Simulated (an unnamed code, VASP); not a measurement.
**AlP in two plane-wave programs**

One calculation is typed for both programs; each brings its own data sets. How far apart do they land? The cell is taken from a series of runs on this material, whose earlier steps may have relaxed, scaled, displaced or heated it; both programs get it as it stands.

Program: the unnamed code. Level of theory: plane waves, with VASP 6.6.1 beside it; PBEsol and LDA. Results are calculated unless marked as measured.

## 1. The starting structure

The structure is cubic, space group F-43m (No. 216). The conventional cell has a = 5.451 Å, b = 5.451 Å, c = 5.451 Å, α = 90.00°, β = 90.00°, γ = 90.00°. Nearest to Al lie 4 P at 2.36 Å. P has 4 Al at 2.36 Å nearest. Farther neighbours are not listed.

## 2. The unnamed code: dielectric response, PBEsol

The unnamed code runs on its default PAW (the set named soft_2) files.

The response to a field tests empty states and converges slowly with the mesh.

File input.yaml:

```yaml
crystal:
  lattice:
    - [0.0, 2.7255, 2.7255]
    - [2.7255, 0.0, 2.7255]
    - [2.7255, 2.7255, 0.0]
  atoms:
    - { symbol: Al, position: [0.0, 0.0, 0.0] }
    - { symbol: P, position: [0.25, 0.25, 0.25] }
kpoints:
  mp_grid: { grid: [8, 8, 8] }
hamiltonian:
  xc: pbesol
scf:
  occupations: { method: fixed }
output:
  eigenvalues: true
dielectric: {}
```

Launch:

```bash
dft run input.yaml --threads 4 --pin off --max-ram 8192MiB --backend cpu --events-out ev --progress --plain --runs-dir out
```

Numbers of over 12 decimals in the logs are rounded to 6 here.

The log of the run:

```text
Engine: dft, aarch64-unknown-linux-gnu
Pseudopotentials: kind: paw
Pseudopotential: Al, paw, valence charge 3, recommended cutoff 420 eV (normal), Al.paw
Pseudopotential: P, paw, valence charge 5, recommended cutoff 420 eV (normal), P.paw
Functional definition: PBEsol
  exchange = pbesol_x
  correlation = pbesol_c
Crystal: 2 atoms, lattice volume = 40.492 Å³
Basis set: ecut = 420 eV, 749 PW (Γ), exchange–correlation on 54×54×54 points (8 copies of the dense FFT grid, shifted against one another)
Bands: 8, of which v1, the nominal top of the filled ones, is band 4 counted from 1 (3 counted from 0)
Symmetry: 24 space group operations
k-points: 95 of 512 (irreducible under 4 space group operations, time reversal used)
Non-local potential: Al, projectors of the file, l = 0: 2, l = 1: 2, l = 2: 1
Non-local potential: P, projectors of the file, l = 0: 2, l = 1: 2, l = 2: 2
PAW form: soft (Blöchl's): semilocal exchange-correlation on the pseudo side does not see the compensation charge
PAW frozen core: Al, regenerated for the run's functional, and the local potential with it (the file was generated under x = pbe(κ = 0.804, μ = 0.219515), c = pbe(β = 0.066725))
PAW frozen core: P, regenerated for the run's functional, and the local potential with it (the file was generated under x = pbe(κ = 0.804, μ = 0.219515), c = pbe(β = 0.066725))
PAW one-centre angular grid: Al, 110 points (default); XC on 64 Gauss nodes
PAW one-centre angular grid: P, 110 points (default); XC on 64 Gauss nodes
Initial density: superposition of atomic densities (neutral atoms: chi_scale 0, normalization atom), corrected by the library's trained network
Initial wavefunctions: pseudopotential atomic-orbital guess
Functional: x = pbesol(κ = 0.804, μ = 0.123457), c = pbesol(β = 0.046)
SCF iter   1: F=—  HF=-1265.735706 eV  |F-HF|=—  |Δ(HF+E_count)|=         —  Δρ=3.55e-3  dr2=9.06e-3  ethr=1.77e-3  ⟨swp⟩=5.4  Hψ=5555  notcnv=0  defer=176
preconditioner: auto → none  [insulator: Δε(μ)=1.374 eV  Ē_g=9.917 eV  n_scr=8 (ndim 8)  ℏωp=16.5 eV  f_vac=0.000  ε∞_Penn≈3.8]
SCF iter   2: F=—  HF=-1265.733160 eV  |F-HF|=—  |Δ(HF+E_count)|=   2.55e-3  Δρ=1.04e-3  dr2=4.40e-4  ethr=1.13e-4  ⟨swp⟩=3.0  Hψ=2001  notcnv=0  defer=180
SCF iter   3: F=—  HF=-1265.733175 eV  |F-HF|=—  |Δ(HF+E_count)|=   1.49e-5  Δρ=3.93e-4  dr2=5.72e-5  ethr=5.50e-6  ⟨swp⟩=2.7  Hψ=1127  notcnv=0  defer=187
SCF iter   4: F=—  HF=-1265.733188 eV  |F-HF|=—  |Δ(HF+E_count)|=   1.32e-5  Δρ=5.21e-5  dr2=6.42e-7  ethr=7.15e-7  ⟨swp⟩=2.1  Hψ=1069  notcnv=0  defer=166
SCF iter   5: F=—  HF=-1265.733188 eV  |F-HF|=—  |Δ(HF+E_count)|=   4.78e-7  Δρ=3.75e-6  dr2=3.63e-9  ethr=8.03e-9  ⟨swp⟩=2.6  Hψ=1135  notcnv=0  defer=158
SCF iter   6: F=-1265.733188 eV  HF=-1265.733188 eV  |F-HF|=3.41e-12  |Δ(HF+E_count)|=   4.63e-9  Δρ=3.77e-7  dr2=3.28e-11  ethr=1.25e-12  ⟨swp⟩=7.5  Hψ=4949  notcnv=0
SCF 1 converged in 6 iterations: F = -1265.733188 eV  dr2 = 3.28e-11
  greatest PAW one-centre occupation: 0.778 electrons in one spin orbital (limit 2), on the P atom at site 1 (counted from 0), in its partial waves of l = 0
DFPT response loops at Γ: preconditioner auto → none (the input reference at scf.mixing.eps_inf says where Resta's filter doesn't serve); β = 0.50; Broyden in place of MSR1
── the response to a field inside a basis, on 8×8×8 k-points: an SCF that follows is theirs, and a resumed run solves both again ──
Bands: 5, of which v1, the nominal top of the filled ones, is band 4 counted from 1 (3 counted from 0)
k-points: 60 of 512 (irreducible under 6 space group operations, time reversal used)
Initial density: handed on by an earlier stage of this run
Initial wavefunctions: pseudopotential atomic-orbital guess (no wavefunctions were taken with the density)
Eigensolver: Dense (60 Hₖ)
SCF iter   1: F=—  HF=-1265.734021 eV  |F-HF|=—  |Δ(HF+E_count)|=         —  Δρ=6.70e-5  dr2=1.39e-6  ethr=1.00e-1
preconditioner: auto → none  [insulator: Δε(μ)=1.638 eV  Ē_g=7.765 eV  n_scr=8 (ndim 8)  ℏωp=16.5 eV  f_vac=0.000  ε∞_Penn≈5.5]
SCF iter   2: F=—  HF=-1265.734021 eV  |F-HF|=—  |Δ(HF+E_count)|=   4.12e-9  Δρ=3.14e-5  dr2=1.00e-7  ethr=1.74e-8
SCF iter   3: F=-1265.734021 eV  HF=-1265.734021 eV  |F-HF|=2.95e-8  |Δ(HF+E_count)|=   1.10e-7  Δρ=1.40e-5  dr2=1.74e-8  ethr=1.25e-9
SCF 1 converged in 3 iterations: F = -1265.734021 eV  dr2 = 1.74e-8
DFPT response loops at Γ: mixed as the last ones told, above
SCF converged after 6 iterations
Free energy (F): -1265.733188 eV
Harris-Foulkes:  -1265.733188 eV  (|F-HF|=3.41e-12)
Internal energy: -1265.733188 eV  (E = F + TS)
E sigma→0 (E₀):  -1265.733188 eV
Fermi energy:    5.040028 eV
--- Per-component energies (eV) ---
  E_band       = 4.523952
  E_kinetic    = 93.846099
  E_local      = -81.699270  (includes V_loc(G=0)·N_el)
  E_nonlocal   = 44.960707
  E_hartree    = 24.500082
  E_xc         = -100.624738
  E_vxc        = -90.119348  (∫ρ·V_xc dr)
  E_paw        = -1009.107390  (= ΣΔE_a)
  E_vpaw       = -11.464381  (= ΣTr[D̂ρ^β])
  E_aug_tail   = 0.000001  (compensation charges beyond the density's cutoff)
  E_ewald      = -237.673915
  E_core_change = 0.065235  (= ΣΔE_core)
  E_smearing   = -0.000000  (= −TS)
  E_closure    = 0.000000  (closes the sum)
  Σ components = -1265.733188   (vs F -1265.733188, Δ=0.00e0)
--- Band table (eV; the first three rows and the last of 95) ---
  k-point 0: bands = ["-6.5107", "5.0400", "5.0400", "5.0400", "8.2788", "9.5509", "9.5509", "9.5509"]
  k-point 1: bands = ["-6.3363", "3.7975", "4.8898", "4.8898", "8.6944", "9.8361", "9.8361", "10.0785"]
  k-point 2: bands = ["-5.8448", "1.8267", "4.5928", "4.5928", "8.3031", "10.1335", "10.1335", "11.9074"]
  k-point 94: bands = ["-4.0770", "0.0910", "1.8018", "2.1645", "9.2547", "10.9622", "11.0723", "11.3463"]
--- Dielectric response (ions clamped): 3 representative field directions + reference, inside a basis on a mesh of 512 k-points (Σ response iterations 12) ---
  ε∞ (high-frequency dielectric tensor):
        8.290271    -0.000000     0.000000
       -0.000000     8.290271     0.000000
        0.000000     0.000000     8.290271
  Born effective charges Z* (e; rows j = field, columns β = displacement):
    site 0:
         2.22757    0.00000    0.00000
         0.00000    2.22757    0.00000
        -0.00000    0.00000    2.22757
    site 1:
        -2.22757   -0.00000   -0.00000
        -0.00000   -2.22757   -0.00000
         0.00000   -0.00000   -2.22757
  Z* charge neutrality: 1.772e-4 e pre-enforcement
  solved inside a basis spanned on kpoints, on 8×8×8 k-points, its susceptibility summed on 12×12×12: ε∞ is read to err by 2.2e-2, Z* by 7.5e-3 e (field_mesh: kpoints solves on kpoints); Z* is corrected for what the basis lacks
```

The job ended after 6.3 s (4 threads of Arm Neoverse V1, shared host; peak memory 0.38 GiB).

[end of part 1 of 3]

[Lines on the potential files, build, host, timing and source positions are cut from VASP's logs without a mark.]

[Logs are printed without paths, hosts, clocks, repeated set-up lines and the standing remarks that a program may print on its own settings, such as how far it seeks lower states.]

[Hosts, paths, dates, database ids (printed as entryN), source tags and the programs' standing remarks are cut or masked in the printed files.]

[VASP runs that did not converge can be left out without a line of their own.]
